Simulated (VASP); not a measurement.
# PIr2 (Fm-3m) in VASP: single point with r2SCAN

Aim: the single point of PIr2 with r2SCAN.

All numbers are computed with VASP 6.6.1; they aren't measurements. Logs are shortened: lines on timing, memory, paths and dates and some standing lists are left out, and cuts for length are marked.

## 1. The cell of the first run

It takes space group Fm-3m (No. 225, cubic). Conventional cell: a = 5.591 Å, b = 5.591 Å, c = 5.591 Å, α = 90.00°, β = 90.00°, γ = 90.00°. Within 3.2 Å of Ir (site symmetry -43m) lie 4 P at 2.42 Å and 6 Ir at 2.80 Å. P (site symmetry m-3m) has 8 Ir at 2.42 Å within 3.2 Å.

## 2. Single point, r2SCAN

POSCAR reads:

```
PIr2
1.0
    0.0000000000      2.7954550000      2.7954550000
    2.7954550000      0.0000000000      2.7954550000
    2.7954550000      2.7954550000      0.0000000000
Ir P
2 1
Direct
    0.2500000000      0.2500000000      0.2500000000
    0.7500000000      0.7500000000      0.7500000000
    0.0000000000      0.0000000000      0.0000000000
```

INCAR.step1 reads:

```
PREC = Accurate
ENCUT = 620
ISMEAR = 0
SIGMA = 0.0986
LREAL = F
LASPH = T
NELM = 120
NBANDS = 26
GGA = PE
ALGO = Normal
EDIFF = 1E-5
LWAVE = T
LCHARG = F
GGA_COMPAT = F
```

INCAR.step2 reads:

```
PREC = Accurate
ENCUT = 620
EDIFF = 1E-6
ISMEAR = 0
SIGMA = 0.0986
LREAL = F
LASPH = T
NELM = 120
ALGO = Normal
ISIF = 2
LWAVE = F
LCHARG = T
METAGGA = R2SCAN
LMIXTAU = T
LELF = T
LVHAR = T
NBANDS = 26
ISTART = 1
GGA_COMPAT = F
```

KPOINTS reads:

```
Automatic mesh
0
Gamma
  10 10 10
```

Potentials or basis: VASP PAW PBE potentials, release 64 (Ir_sv_GW, P).

Launch:

```
$ cat potpaw_PBE.64/Ir_sv_GW/POTCAR potpaw_PBE.64/P/POTCAR > POTCAR
$ cp INCAR.step1 INCAR
$ mpirun -np 1 vasp_std > vasp.out
$ cp INCAR.step2 INCAR
$ mpirun -np 1 vasp_std > vasp.out
```

OUTCAR:

```text
PREC = Accurate
   ENCUT = 620
   EDIFF = 1E-6
   ISMEAR = 0
   LREAL = F
   LASPH = T
   NELM = 120
   ISIF = 2
   METAGGA = R2SCAN
   ISTART = 1

 ion  position               nearest neighbor table
   1  0.250  0.250  0.250-   3 2.42   3 2.42   3 2.42   3 2.42   2 2.80   2 2.80   2 2.80   2 2.80
                             2 2.80   2 2.80
   2  0.750  0.750  0.750-   3 2.42   3 2.42   3 2.42   3 2.42   1 2.80   1 2.80   1 2.80   1 2.80
                             1 2.80   1 2.80
   3  0.000  0.000  0.000-   2 2.42   2 2.42   2 2.42   1 2.42   1 2.42   1 2.42   2 2.42   1 2.42

  LATTYP: Found a face centered cubic cell.
 ALAT       =     5.5909100000

  Lattice vectors:

 A1 = (   0.0000000000,   2.7954550000,   2.7954550000)
 A2 = (   2.7954550000,   0.0000000000,   2.7954550000)
 A3 = (   2.7954550000,   2.7954550000,   0.0000000000)

Analysis of symmetry for initial positions (statically):
=====================================================================
 Subroutine PRICEL returns:
 Original cell was already a primitive cell.

 Routine SETGRP: Setting up the symmetry group for a
 face centered cubic supercell.

 Subroutine GETGRP returns: Found 48 space group operations
 (whereof 48 operations were pure point group operations)
 out of a pool of 48 trial point group operations.

The static configuration has the point symmetry O_h .

Analysis of symmetry for dynamics (positions and initial velocities):
=====================================================================
 Subroutine PRICEL returns:
 Original cell was already a primitive cell.

 Routine SETGRP: Setting up the symmetry group for a
 face centered cubic supercell.

 Subroutine GETGRP returns: Found 48 space group operations
 (whereof 48 operations were pure point group operations)
 out of a pool of 48 trial point group operations.

The dynamic configuration has the point symmetry O_h .

 Subroutine INISYM returns: Found 48 space group operations
 (whereof 48 operations are pure point group operations),
 and found     1 'primitive' translations

----------------------------------------------------------------------------------------

                                     Primitive cell

  volume of cell :      43.6906

  direct lattice vectors                    reciprocal lattice vectors
[... 85 lines left out ...]
   LSORBIT =      F    spin-orbit coupling
   LASPH  =      T    aspherical Exc in radial PAW
   ENCUT  =  620.0 eV  45.57 Ry    6.75 a.u.   8.03  8.03  8.03*2*pi/ulx,y,z
   NELM   =    120;   NELMIN=  2; NELMDL=  0     # of ELM steps
   EDIFF  = 0.1E-05   stopping-criterion for ELM
   LREAL  =      F    real-space projection
   EDIFFG = 0.1E-04   stopping-criterion for IOM
   NSW    =      0    number of steps for IOM
   IBRION =     -1    ionic relax: 0-MD 1-quasi-New 2-CG
   NFREE  =      0    steps in history (QN), initial steepest desc. (CG)
   ISIF   =      2    stress and relaxation
   ISYM   =      2    0-nonsym 1-usesym 2-fastsym
   POTIM  = 0.5000    time-step for ionic-motion
   TEBEG  =    0.0;   TEEND  =   0.0 temperature during run
   PSTRESS=    0.0 pullay stress
   NELECT =      39.0000    total number of electrons
   NUPDOWN=      -1.0000    fix difference up-down
   EMIN   =  10.00;   EMAX   =-10.00  energy-range for DOS
   EFERMI =   0.00;   METHOD = LEGACY
   ISMEAR =     0;   SIGMA  =   0.10  broadening in eV -4-tet -1-fermi 0-gaus
   EFERMI_NEDOS =   21; number of points for ismear=-14 and -15
   IALGO  =     38    algorithm
   IMIX   =      4    mixing-type and parameters
     AMIX     =   0.40;   BMIX     =  1.00
     AMIX_MAG =   1.60;   BMIX_MAG =  1.00
  volume/ion in A,a.u.               =      14.56        98.28
  Fermi-wavevector in a.u.,A,eV,Ry     =   1.576282  2.978741 33.805911  2.484664
  Thomas-Fermi vector in A             =   2.677138
   LORBIT       =      0    0 simple, 1 ext, 2 COOP (PROOUT), +10 PAW based schemes
   METAGGA = R2SCAN    functional components
   LHFCALC =     F    Hartree Fock is set to
   AEXX    =    0.0000 exact exchange contribution
   IVDW    =     0    specifies the selected vdW correction
   LEPSILON=     F    determine dielectric tensor
   LRPA    =     F    only Hartree local field effects (RPA)
 non-spin polarized calculation
 Gauss-broadening in eV      SIGMA  =   0.10
  energy-cutoff  :      620.00
  volume of cell :       43.69
 maximum number of plane-waves:      1550
   NGX = 17   NGY = 17   NGZ = 17

 number of electron      39.0000000 magnetization

 Free energy of the ion-electron system (eV)
  ---------------------------------------------------
  ext. energy  EPLUGINS =         0.00000000
  ---------------------------------------------------
  free energy    TOTEN  =      -116.17093319 eV

  energy without entropy =     -116.16823095  energy(sigma->0) =     -116.16958207

 E-fermi :  10.9782     XC(G=0): -14.2186

 val. band max:       10.8975117498   @ k =   0.3000   0.1000   0.0000
 cond. band min:      11.0669750406   @ k =  -0.3000   0.2000   0.0000
 fundamental gap:      0.1694632908
 Fermi energy:        10.9781595142

 k-point     1 :       0.0000    0.0000    0.0000
  band No.  band energies     occupation
      1     -83.3054      2.00000
      2     -83.2537      2.00000
      3     -39.7085      2.00000
      4     -39.7085      2.00000
      5     -39.7085      2.00000
      6     -39.4369      2.00000
[... 685 lines left out ...]
     25      20.3765      0.00000
     26      20.5060      0.00000

 [... further k-points ...]

------------------------ aborting loop because EDIFF is reached ----------------------------------------

  FORCE on cell =-STRESS in cart. coord.  units (eV):
  Direction    XX          YY          ZZ          XY          YZ          ZX
  --------------------------------------------------------------------------------------
  -------------------------------------------------------------------------------------
  Total       -2.0508052     -2.0508052     -2.0508052     -0.0000000      0.0000000     -0.0000000
  in kB      -75.2051337    -75.2051337    -75.2051337     -0.0000000      0.0000000     -0.0000000
  external PRESSURE =     -75.2051337 kB  Pullay stress =       0.0000000 kB

 VOLUME and BASIS-vectors are now :
 -----------------------------------------------------------------------------
  energy-cutoff  :      620.00
  volume of cell :       43.69
      direct lattice vectors                 reciprocal lattice vectors
     0.000000000  2.795455000  2.795455000    -0.178861760  0.178861760  0.178861760
     2.795455000  0.000000000  2.795455000     0.178861760 -0.178861760  0.178861760
     2.795455000  2.795455000  0.000000000     0.178861760  0.178861760 -0.178861760

 POSITION                                       TOTAL-FORCE (eV/Angst)
 -----------------------------------------------------------------------------------
      1.39773      1.39773      1.39773        -0.000000     -0.000000     -0.000000
      4.19318      4.19318      4.19318         0.000000      0.000000      0.000000
      0.00000      0.00000      0.00000         0.000000      0.000000      0.000000
 -----------------------------------------------------------------------------------
    total drift:                               -0.000000     -0.000000      0.000000

  FREE ENERGIE OF THE ION-ELECTRON SYSTEM (eV)
  ---------------------------------------------------
  free  energy   TOTEN  =      -116.1709331917 eV

  energy  without entropy=     -116.1682309499  energy(sigma->0) =     -116.16958207
```

OUTCAR.step1:

```text
PREC = Accurate
   ENCUT = 620
   ISMEAR = 0
   LREAL = F
[... 923 lines left out ...]
      1.39773      1.39773      1.39773         0.000000      0.000000      0.000000
      4.19318      4.19318      4.19318        -0.000000     -0.000000     -0.000000
      0.00000      0.00000      0.00000        -0.000000      0.000000     -0.000000
 -----------------------------------------------------------------------------------
    total drift:                               -0.000000     -0.000000      0.000000

  FREE ENERGIE OF THE ION-ELECTRON SYSTEM (eV)
  ---------------------------------------------------
  free  energy   TOTEN  =       -25.4199601349 eV

  energy  without entropy=      -25.4169831207  energy(sigma->0) =      -25.41847163
```

Wall time 2.6 min (1 thread of Intel Xeon Platinum 8259CL at 2.50GHz (Skylake/Cascade Lake), shared host); peak memory 0.22 GiB.

What came out:

```yaml
Free_energy: -116.1709 eV
Pressure: -7.5 GPa
Band_gap_on_the_k_mesh: zero (an odd number of electrons rules out a gap without spin polarisation)
```

Levels at points of the mesh, in eV from the Fermi level:
```
           k point  band 16  band 17  band 18  band 19  band 20  band 21  band 22  band 23  band 24  band 25
(0.00, 0.00, 0.00)    -0.64    -0.64     0.71     1.64     1.64     4.49     4.49     4.49     5.13     5.13
(0.50, 0.00, 0.00)    -2.85    -2.85    -2.59    -2.59    -2.51     3.84     4.41     4.41     8.42     8.42
(0.50, 0.50, 0.00)    -2.51    -2.51    -0.84    -0.84    -0.17     1.49     1.75     5.56     6.70     8.91
```

Caveat: the cell stands under tension; the PAW data sets were made with another functional, which shifts forces and pressure a little; spin-orbit coupling is left out, which moves the levels of the heavy elements.

The gap in the log of VASP goes by the Fermi energy; the results here count the filled bands.